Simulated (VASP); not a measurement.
# Rb2CoAgF6 (Fm-3m) in VASP: a series of runs

The runs below take Rb2CoAgF6 through single point, with PBE+U, PBE-based global hybrid with 5 % exact exchange, PBE-based global hybrid with 10 % exact exchange.

All numbers are computed with VASP 6.6.1; they aren't measurements. Logs are shortened: lines on timing, memory, paths and dates and some standing lists are left out, and cuts for length are marked.

## Step 1: The cell of the first run

Symmetry: Fm-3m, No. 225, cubic system. Conventional cell: a = 8.604 Å, b = 8.604 Å, c = 8.604 Å, α = 90.00°, β = 90.00°, γ = 90.00°. Rb (site symmetry -43m) has 12 F at 3.05 Å and 4 Co at 3.73 Å and 4 Ag at 3.73 Å within 4.0 Å. Co (site symmetry m-3m) has 6 F at 1.90 Å within 2.5 Å. Ag (site symmetry m-3m) has 6 F at 2.41 Å within 3.2 Å. Within 2.5 Å of F (site symmetry 4mm) lie 1 Co at 1.90 Å and 1 Ag at 2.41 Å.

## Step 2: Single point, PBE+U

Contents of INCAR:

```
  PREC = Accurate
  ENCUT = 520
  EDIFF = 1E-6
  ISMEAR = 0
  SIGMA = 0.01
  LREAL = F
  LASPH = T
  NELM = 150
  ALGO = Normal
  ISIF = 2
  LWAVE = F
  LCHARG = F
  LMAXMIX = 4
  LDAU = T
  LDAUTYPE = 2
  LDAUL = -1 -1 2 -1
  LDAUU = 0 0 8 0
  LDAUJ = 0 0 0 0
  LDAUPRINT = 1
  GGA = PE
  NBANDS = 51
  LUSENCCL = F
```

Contents of KPOINTS:

```
regular mesh
0
Gamma
  2 2 2
```

Contents of POSCAR:

```
Rb2CoAgF6
1.0
    0.0000000000      4.3018226235      4.3018226235
    4.3018226235      0.0000000000      4.3018226235
    4.3018226235      4.3018226235      0.0000000000
Rb Co Ag F
2 1 1 6
Direct
    0.2500000000      0.2500000000      0.2500000000
    0.7500000000      0.7500000000      0.7500000000
    0.0000000000      0.0000000000      0.0000000000
    0.5000000000      0.5000000000      0.5000000000
    0.2203460000      0.2203460000      0.7796540000
    0.2203460000      0.7796540000      0.7796540000
    0.7796540000      0.7796540000      0.2203460000
    0.2203460000      0.7796540000      0.2203460000
    0.7796540000      0.2203460000      0.7796540000
    0.7796540000      0.2203460000      0.2203460000
```

Potentials or basis: VASP PAW PBE potentials, release 64 (Rb_sv, Co, Ag, F).

Run with:

```
> cat potpaw_PBE.64/Rb_sv/POTCAR potpaw_PBE.64/Co/POTCAR potpaw_PBE.64/Ag/POTCAR potpaw_PBE.64/F/POTCAR > POTCAR
> mpirun -np 1 vasp_std > vasp.out
```

OUTCAR:

```text
PREC = Accurate
   ENCUT = 520
   EDIFF = 1E-6
   ISMEAR = 0
   LREAL = F
   LASPH = T
   NELM = 150
   ISIF = 2
   GGA = PE

 ion  position               nearest neighbor table
   1  0.250  0.250  0.250-   7 3.05  10 3.05   7 3.05   8 3.05   5 3.05   5 3.05   8 3.05  10 3.05
                             9 3.05   6 3.05   9 3.05   6 3.05   3 3.73   4 3.73   3 3.73   3 3.73
   2  0.750  0.750  0.750-   6 3.05   7 3.05   9 3.05   7 3.05   5 3.05   9 3.05   5 3.05   6 3.05
                            10 3.05   8 3.05  10 3.05   8 3.05   3 3.73   4 3.73   4 3.73   3 3.73
   3  0.000  0.000  0.000-   5 1.90   6 1.90   7 1.90   8 1.90   9 1.90  10 1.90   2 3.73   2 3.73
                             1 3.73   2 3.73   2 3.73   1 3.73   1 3.73   1 3.73
   4  0.500  0.500  0.500-   5 2.41   6 2.41   7 2.41   8 2.41   9 2.41  10 2.41   1 3.73   1 3.73
                             1 3.73   2 3.73   1 3.73   2 3.73   2 3.73   2 3.73
   5  0.220  0.220  0.780-   3 1.90   4 2.41   1 3.05   2 3.05   2 3.05   1 3.05
   6  0.220  0.780  0.780-   3 1.90   4 2.41   2 3.05   2 3.05   1 3.05   1 3.05
   7  0.780  0.780  0.220-   3 1.90   4 2.41   2 3.05   2 3.05   1 3.05   1 3.05
   8  0.220  0.780  0.220-   3 1.90   4 2.41   1 3.05   1 3.05   2 3.05   2 3.05
   9  0.780  0.220  0.780-   3 1.90   4 2.41   2 3.05   2 3.05   1 3.05   1 3.05
  10  0.780  0.220  0.220-   3 1.90   4 2.41   1 3.05   1 3.05   2 3.05   2 3.05

  LATTYP: Found a face centered cubic cell.
 ALAT       =     8.6036452470

  Lattice vectors:

 A1 = (   0.0000000000,   4.3018226235,   4.3018226235)
 A2 = (   4.3018226235,   0.0000000000,   4.3018226235)
 A3 = (   4.3018226235,   4.3018226235,   0.0000000000)

Analysis of symmetry for initial positions (statically):
=====================================================================
 Subroutine PRICEL returns:
 Original cell was already a primitive cell.

 Routine SETGRP: Setting up the symmetry group for a
 face centered cubic supercell.

 Subroutine GETGRP returns: Found 48 space group operations
 (whereof 48 operations were pure point group operations)
 out of a pool of 48 trial point group operations.

The static configuration has the point symmetry O_h .

Analysis of symmetry for dynamics (positions and initial velocities):
=====================================================================
 Subroutine PRICEL returns:
 Original cell was already a primitive cell.

[... 169 lines left out ...]
  o =  0.9728  v = -0.0000 -0.0000 -0.0000 -0.0000 -0.0000 -0.0000 -0.9932 -0.0000  0.1163  0.0000      0.0000  0.0000  0.0000  0.0000  0.0000  0.0000  0.0000  0.0000 -0.0000  0.0000
  o =  0.9728  v =  1.0000  0.0000  0.0000  0.0000  0.0000  0.0000  0.0000  0.0000  0.0000  0.0000      0.0000  0.0000  0.0000  0.0000  0.0000  0.0000  0.0000  0.0000  0.0000  0.0000
  o =  0.9728  v =  0.0000  0.0000  0.0000  0.0000  0.0000  1.0000  0.0000  0.0000  0.0000  0.0000      0.0000  0.0000  0.0000  0.0000  0.0000  0.0000  0.0000  0.0000  0.0000  0.0000
  o =  0.9851  v =  0.0000  0.0000  0.0000  0.0000  0.0000  0.0000  0.0000  0.0002 -0.0000  1.0000      0.0000  0.0000  0.0000  0.0000  0.0000  0.0000  0.0000  0.0000  0.0000  0.0000
  o =  0.9851  v =  0.0000  0.0000  0.0002 -0.0000  1.0000  0.0000  0.0000  0.0000  0.0000  0.0000      0.0000  0.0000  0.0000  0.0000  0.0000  0.0000  0.0000  0.0000  0.0000  0.0000
  o =  0.9851  v = -0.0000 -0.0000 -0.0000 -0.0000 -0.0000 -0.0000 -0.0000  1.0000 -0.0000 -0.0002      0.0000  0.0000  0.0000  0.0000  0.0000  0.0000  0.0000  0.0000  0.0000  0.0000
  o =  0.9851  v = -0.0000 -0.0000  1.0000 -0.0000 -0.0002  0.0000  0.0000  0.0000  0.0000  0.0000      0.0000  0.0000 -0.0000  0.0000  0.0000  0.0000  0.0000  0.0000  0.0000  0.0000

 number of electron      79.9999983 magnetization

 Free energy of the ion-electron system (eV)
  ---------------------------------------------------
  ext. energy  EPLUGINS =         0.00000000
  ---------------------------------------------------
  free energy    TOTEN  =       -42.00370830 eV

  energy without entropy =      -42.00370830  energy(sigma->0) =      -42.00370830

 E-fermi :   0.6267     XC(G=0):  -9.3612

 val. band max:        0.5525661681   @ k =   0.5000   0.5000   0.0000
 cond. band min:       1.5697056463   @ k =   0.5000   0.5000   0.0000
 fundamental gap:      1.0171394782
 Fermi energy:         0.6267211722

 k-point     1 :       0.0000    0.0000    0.0000
  band No.  band energies     occupation
      1     -24.0629      2.00000
      2     -23.9888      2.00000
      3     -21.6471      2.00000
      4     -21.2208      2.00000
      5     -21.2208      2.00000
      6     -21.2208      2.00000
[... 151 lines left out ...]
     50      10.8947      0.00000
     51      10.8959      0.00000

------------------------ aborting loop because EDIFF is reached ----------------------------------------

  FORCE on cell =-STRESS in cart. coord.  units (eV):
  Direction    XX          YY          ZZ          XY          YZ          ZX
  --------------------------------------------------------------------------------------
  -------------------------------------------------------------------------------------
  Total       -0.8565056     -0.8565056     -0.8565056      0.0000000      0.0000000     -0.0000000
  in kB       -8.6189293     -8.6189293     -8.6189293      0.0000000      0.0000000     -0.0000000
  external PRESSURE =      -8.6189293 kB  Pullay stress =       0.0000000 kB

 VOLUME and BASIS-vectors are now :
 -----------------------------------------------------------------------------
  energy-cutoff  :      520.00
  volume of cell :      159.22
      direct lattice vectors                 reciprocal lattice vectors
     0.000000000  4.301822623  4.301822623    -0.116229804  0.116229804  0.116229804
     4.301822623  0.000000000  4.301822623     0.116229804 -0.116229804  0.116229804
     4.301822623  4.301822623  0.000000000     0.116229804  0.116229804 -0.116229804

 POSITION                                       TOTAL-FORCE (eV/Angst)
 -----------------------------------------------------------------------------------
      2.15091      2.15091      2.15091         0.000000      0.000000     -0.000000
      6.45273      6.45273      6.45273         0.000000      0.000000      0.000000
      0.00000      0.00000      0.00000         0.000000      0.000000     -0.000000
      4.30182      4.30182      4.30182         0.000000      0.000000     -0.000000
      4.30182      4.30182      1.89578         0.000000      0.000000     -0.231355
      6.70787      4.30182      4.30182         0.231355      0.000000     -0.000000
      4.30182      4.30182      6.70787         0.000000      0.000000      0.231355
      4.30182      1.89578      4.30182         0.000000     -0.231355     -0.000000
      4.30182      6.70787      4.30182         0.000000      0.231355     -0.000000
      1.89578      4.30182      4.30182        -0.231355      0.000000     -0.000000
 -----------------------------------------------------------------------------------
    total drift:                               -0.000000     -0.000000      0.000000

  FREE ENERGIE OF THE ION-ELECTRON SYSTEM (eV)
  ---------------------------------------------------
  free  energy   TOTEN  =       -42.0037082982 eV

  energy  without entropy=      -42.0037082982  energy(sigma->0) =      -42.00370830
```

Run time: 26 s. Hardware: 1 × NVIDIA H100 80GB with 1 thread of AMD EPYC 7R13 (Zen 3), shared host; peak memory 1.3 GiB.

What came out:

```
Free energy            : -42.0037 eV
Pressure               : -0.9 GPa
Largest force          : 0.231 eV/Å
Band gap on the k mesh : 1.02 eV
```

Forces in eV/Å, atoms in the order of the input:
```
Rb   0.000  0.000  0.000
Rb   0.000  0.000  0.000
Co   0.000  0.000  0.000
Ag   0.000  0.000  0.000
F    0.000  0.000 -0.231
F    0.231  0.000  0.000
F    0.000  0.000  0.231
F    0.000 -0.231  0.000
F    0.000  0.231  0.000
F   -0.231  0.000  0.000
```

Levels at points of the mesh, in eV from the valence-band top:
```
           k point  band 37  band 38  band 39  band 40  band 41  band 42  band 43  band 44
(0.00, 0.00, 0.00)    -2.21    -0.03    -0.03    -0.03     1.76     1.76     3.48     7.40
(0.50, 0.00, 0.00)    -2.11    -0.08    -0.04    -0.04     1.46     1.46     4.76     6.70
(0.50, 0.50, 0.00)    -2.22    -0.09     0.00     0.00     1.02     1.76     5.39     6.78
```

Eigenvalues of the final occupation matrices:
```csv
site,spin,trace,eigenvalues
site 4 d,1,4.89,0.97 0.97 0.97 0.99 0.99
site 4 d,2,4.89,0.97 0.97 0.97 0.99 0.99
```

Caveat: the k points lie up to 0.63 Å⁻¹ apart. A k mesh can miss the band edges.

## Step 3: Single point, PBE+U

Contents of INCAR:

```
PREC     = Accurate       # precision mode
ENCUT    = 520            # plane-wave cutoff, eV
EDIFF    = 1E-7           # SCF threshold, eV
ISMEAR   = 0              # smearing method
SIGMA    = 0.01           # smearing width, eV
LREAL    = F              # projectors in reciprocal space
LASPH    = T              # aspherical terms in the spheres
NELM     = 150            # most SCF steps
ALGO     = Normal         # electronic algorithm
ISIF     = 2              # what is computed and relaxed
LWAVE    = F              # write WAVECAR
LCHARG   = F              # write CHGCAR
LMAXMIX  = 4              # l up to which the mixer works
LDAU     = T              # DFT+U
LDAUTYPE = 2            
LDAUL    = -1 -1 2 -1     # shell
LDAUU    = 0 0 10 0       # U, eV
LDAUJ    = 0 0 0 0      
LDAUPRINT= 1            
GGA      = PE             # functional
NBANDS   = 51             # bands
LUSENCCL = F
```

Contents of KPOINTS:

```
Automatic mesh
0
Gamma
  2 2 2
```

POSCAR is that of step 2.

Potentials or basis: VASP PAW PBE potentials, release 64 (Rb_sv, Co, Ag, F).

Run with:

```
> cat potpaw_PBE.64/Rb_sv/POTCAR potpaw_PBE.64/Co/POTCAR potpaw_PBE.64/Ag/POTCAR potpaw_PBE.64/F/POTCAR > POTCAR
> mpirun -np 1 vasp_std > vasp.out
```

Wall time 33 s (1 × NVIDIA H100 80GB with 1 thread of AMD EPYC 7R13 (Zen 3), shared host); peak memory 1.3 GiB.

Results (log left out):

```yaml
Free_energy: -41.8306 eV
Pressure: -1.1 GPa
Largest_force: 0.215 eV/Å
Band_gap_on_the_k_mesh: 1.03 eV
```

Forces in eV/Å, atoms in the order of the input:
```
Rb   0.000  0.000  0.000
Rb   0.000  0.000  0.000
Co   0.000  0.000  0.000
Ag   0.000  0.000  0.000
F    0.000  0.000 -0.215
F    0.215  0.000  0.000
F    0.000  0.000  0.215
F    0.000 -0.215  0.000
F    0.000  0.215  0.000
F   -0.215  0.000  0.000
```

Levels at points of the mesh, in eV from the valence-band top:
```
           k point  band 37  band 38  band 39  band 40  band 41  band 42  band 43  band 44
(0.00, 0.00, 0.00)    -2.19    -0.04    -0.04    -0.04     1.74     1.74     3.55     7.46
(0.50, 0.00, 0.00)    -2.27    -0.08    -0.04    -0.04     1.47     1.47     4.85     6.75
(0.50, 0.50, 0.00)    -2.20    -0.09     0.00     0.00     1.03     1.74     5.47     6.82
```

Eigenvalues of the final occupation matrices:
```
    site  spin  trace               eigenvalues
site 4 d     1   4.94  0.98 0.98 0.98 1.00 1.00
site 4 d     2   4.94  0.98 0.98 0.98 1.00 1.00
```

Caveat: the k points lie up to 0.63 Å⁻¹ apart. A k mesh can miss the band edges.

## Step 4: Single point, PBE+U

Contents of INCAR:

```
SYSTEM = Rb2CoAgF6
PREC = Accurate
ENCUT = 520
EDIFF = 1E-6
ISMEAR = 0
SIGMA = 0.01
LREAL = .FALSE.
LASPH = .TRUE.
NELM = 150
ALGO = Normal
ISIF = 2
LWAVE = .FALSE.
LCHARG = .FALSE.
LMAXMIX = 4
LDAU = .TRUE.
LDAUTYPE = 2
LDAUL = -1 2 -1 -1
LDAUU = 0 5 0 0
LDAUJ = 0 0 0 0
LDAUPRINT = 1
GGA = PE
NBANDS = 51
LUSENCCL = .FALSE.
```

Contents of KPOINTS:

```
Automatic mesh
0
G
  2 2 2
  0 0 0
```

POSCAR is that of step 3.

Run with:

```
> cat potpaw_PBE.64/Rb_sv/POTCAR potpaw_PBE.64/Co/POTCAR potpaw_PBE.64/Ag/POTCAR potpaw_PBE.64/F/POTCAR > POTCAR
> mpirun -np 1 vasp_std > vasp.out
```

It took 32 s on 1 × NVIDIA H100 80GB with 1 thread of AMD EPYC 7R13 (Zen 3), shared host; peak memory 1.3 GiB.

The run converged. Its results:

| Property | Result |
| --- | --- |
| Free energy | -41.0221 eV |
| Pressure | -0.1 GPa |
| Largest force | 0.184 eV/Å |
| Band gap on the k mesh | 1.89 eV (least direct gap 2.26 eV) |

Forces in eV/Å, atoms in the order of the input:
```
Rb   0.000  0.000  0.000
Rb   0.000  0.000  0.000
Co   0.000  0.000  0.000
Ag   0.000  0.000  0.000
F    0.000  0.000 -0.184
F    0.184  0.000  0.000
F    0.000  0.000  0.184
F    0.000 -0.184  0.000
F    0.000  0.184  0.000
F   -0.184  0.000  0.000
```

Levels at points of the mesh, in eV from the valence-band top:
| k point | band 38 | band 39 | band 40 | band 41 | band 42 | band 43 |
| --- | --- | --- | --- | --- | --- | --- |
| (0.00, 0.00, 0.00) | -0.69 | -0.49 | -0.49 | 2.79 | 2.79 | 3.72 |
| (0.50, 0.00, 0.00) | -0.80 | 0.00 | 0.00 | 2.39 | 2.39 | 4.95 |
| (0.50, 0.50, 0.00) | -0.67 | -0.49 | -0.37 | 1.89 | 2.79 | 5.65 |

Eigenvalues of the final occupation matrices:
```csv
site,spin,trace,eigenvalues
site 3 d,1,3.58,0.31 0.31 0.99 0.99 0.99
site 3 d,2,3.58,0.31 0.31 0.99 0.99 0.99
```

Caveat: the k points lie up to 0.63 Å⁻¹ apart. A k mesh can miss the band edges.

## Step 5: Single point, PBE-based global hybrid with 5 % exact exchange

POSCAR is that of step 4.

Contents of INCAR.step1:

```
PREC = Accurate
ENCUT = 520
EDIFF = 1E-5
ISMEAR = 0
SIGMA = 0.01
LREAL = F
LASPH = T
NELM = 100
ALGO = Normal
ISIF = 2
LWAVE = T
LCHARG = F
NBANDS = 51
GGA = PE
LUSENCCL = F
```

Contents of INCAR.step2:

```
PREC = Accurate
ENCUT = 520
EDIFF = 1E-6
ISMEAR = 0
SIGMA = 0.01
LREAL = F
LASPH = T
NELM = 100
ALGO = Normal
ISIF = 2
LWAVE = F
LCHARG = F
GGA = PE
LHFCALC = T
AEXX = 0.05
PRECFOCK = Fast
NBANDS = 51
ISTART = 1
LUSENCCL = F
```

Contents of KPOINTS:

```
Automatic mesh
0
Gamma
  2 2 2
```

Run with:

```
> cat potpaw_PBE.64/Rb_sv/POTCAR potpaw_PBE.64/Co/POTCAR potpaw_PBE.64/Ag/POTCAR potpaw_PBE.64/F/POTCAR > POTCAR
> cp INCAR.step1 INCAR
> mpirun -np 1 vasp_std > vasp.out
> cp INCAR.step2 INCAR
> mpirun -np 1 vasp_std > vasp.out
```

Wall time 21 min (1 × NVIDIA H100 80GB with 1 thread of AMD EPYC 7R13 (Zen 3), shared host); peak memory 1.3 GiB.

It converged, with:

* Free energy: -46.8355 eV
* Pressure: -0.8 GPa
* Largest force: 0.254 eV/Å
* Band gap on the k mesh: 1.79 eV (least direct gap 1.83 eV)

Forces in eV/Å, atoms in the order of the input:
```
Rb   0.000  0.000  0.000
Rb   0.000  0.000  0.000
Co   0.000  0.000  0.000
Ag   0.000  0.000  0.000
F    0.000  0.000 -0.254
F    0.254  0.000  0.000
F    0.000  0.000  0.254
F    0.000 -0.254  0.000
F    0.000  0.254  0.000
F   -0.254  0.000  0.000
```

Levels at points of the mesh, in eV from the valence-band top:
| k point | band 37 | band 38 | band 39 | band 40 | band 41 | band 42 | band 43 | band 44 |
| --- | --- | --- | --- | --- | --- | --- | --- | --- |
| (0.00, 0.00, 0.00) | -0.91 | 0.00 | 0.00 | 0.00 | 2.71 | 2.71 | 3.92 | 7.95 |
| (0.50, 0.00, 0.00) | -0.36 | -0.12 | -0.08 | -0.08 | 2.28 | 2.29 | 5.16 | 7.28 |
| (0.50, 0.50, 0.00) | -0.75 | -0.05 | -0.04 | -0.04 | 1.79 | 2.71 | 5.86 | 7.37 |

Caveat: the k points lie up to 0.63 Å⁻¹ apart; the PAW data sets were made with another functional, which shifts forces and pressure a little. A k mesh can miss the band edges.

## Step 6: Single point, PBE-based global hybrid with 10 % exact exchange

POSCAR is that of step 5.

Contents of INCAR.step1:

```
SYSTEM = Rb2CoAgF6
  ALGO = Normal
  EDIFF = 1E-5
  ENCUT = 520
  GGA = PE
  ISIF = 2
  ISMEAR = 0
  LASPH = .True.
  LCHARG = .False.
  LREAL = .False.
  LUSENCCL = .False.
  LWAVE = .True.
  NBANDS = 51
  NELM = 100
  PREC = Accurate
  SIGMA = 0.01
```

Contents of INCAR.step2:

```
SYSTEM = Rb2CoAgF6
  AEXX = 0.1
  ALGO = Normal
  EDIFF = 1E-6
  ENCUT = 520
  GGA = PE
  ISIF = 2
  ISMEAR = 0
  ISTART = 1
  LASPH = .True.
  LCHARG = .False.
  LHFCALC = .True.
  LREAL = .False.
  LUSENCCL = .False.
  LWAVE = .False.
  NBANDS = 51
  NELM = 100
  PREC = Accurate
  PRECFOCK = Fast
  SIGMA = 0.01
```

Contents of KPOINTS:

```
k-points
0
Gamma
  2 2 2
  0 0 0
```

Potentials or basis: VASP PAW PBE potentials, release 64 (Rb_sv, Co, Ag, F).

Run with:

```
> cat potpaw_PBE.64/Rb_sv/POTCAR potpaw_PBE.64/Co/POTCAR potpaw_PBE.64/Ag/POTCAR potpaw_PBE.64/F/POTCAR > POTCAR
> cp INCAR.step1 INCAR
> mpirun -np 1 vasp_std > vasp.out
> cp INCAR.step2 INCAR
> mpirun -np 1 vasp_std > vasp.out
```

It took 51 s on 1 × NVIDIA H100 80GB with 1 thread of AMD EPYC 7R13 (Zen 3), shared host; peak memory 1.3 GiB.

It converged, with:

```yaml
Free_energy: -50.1759 eV
Pressure: -1.3 GPa
Largest_force: 0.388 eV/Å
Band_gap_on_the_k_mesh: 2.63 eV (least direct gap 2.70 eV)
```

Forces on the atoms (eV/Å):
```
Rb   0.000  0.000  0.000
Rb   0.000  0.000  0.000
Co   0.000  0.000  0.000
Ag   0.000  0.000  0.000
F    0.000  0.000 -0.388
F    0.388  0.000  0.000
F    0.000  0.000  0.388
F    0.000 -0.388  0.000
F    0.000  0.388  0.000
F   -0.388  0.000  0.000
```

Levels at points of the mesh, in eV from the valence-band top:
```csv
k point,band 37,band 38,band 39,band 40,band 41,band 42,band 43,band 44
"(0.00, 0.00, 0.00)",-0.54,-0.02,-0.02,-0.02,3.54,3.54,4.79,8.80
"(0.50, 0.00, 0.00)",-0.14,-0.14,0.00,0.00,3.13,3.13,6.06,8.12
"(0.50, 0.50, 0.00)",-0.40,-0.10,-0.10,-0.07,2.63,3.54,6.78,8.20
```

Caveat: the k points lie up to 0.63 Å⁻¹ apart; the PAW data sets were made with another functional, which shifts forces and pressure a little.

## Step 7: Overview

```csv
level,U,grid for exact exchange (PRECFOCK),share of exact exchange,gap on the mesh (eV),pressure (GPa),largest force (eV/Å)
PBE+U,Ag d U = 8.0 eV,-,-,1.02,-0.9,0.23
PBE+U,Ag d U = 10.0 eV,-,-,1.03,-1.1,0.21
PBE+U,Co d U = 5.0 eV,-,-,1.89,-0.1,0.18
PBE-based global hybrid with 5 % exact exchange,-,Fast,0.05,1.79,-0.8,0.25
PBE-based global hybrid with 10 % exact exchange,-,Fast,0.1,2.63,-1.3,0.39
```

Alike in all rows: task single point; potentials or basis VASP PAW PBE potentials, release 64 (Rb_sv, Co, Ag, F); no spin polarisation; cell as given; k mesh 2 × 2 × 2; cutoff (eV) 520; smearing gaussian 0.01 eV.

Caveats: all runs use coarse meshes; the PAW data sets were made with another functional, which shifts forces and pressure a little (at least some runs).

Total energies depend on the potentials used, so only differences within one code and one set of settings carry meaning.
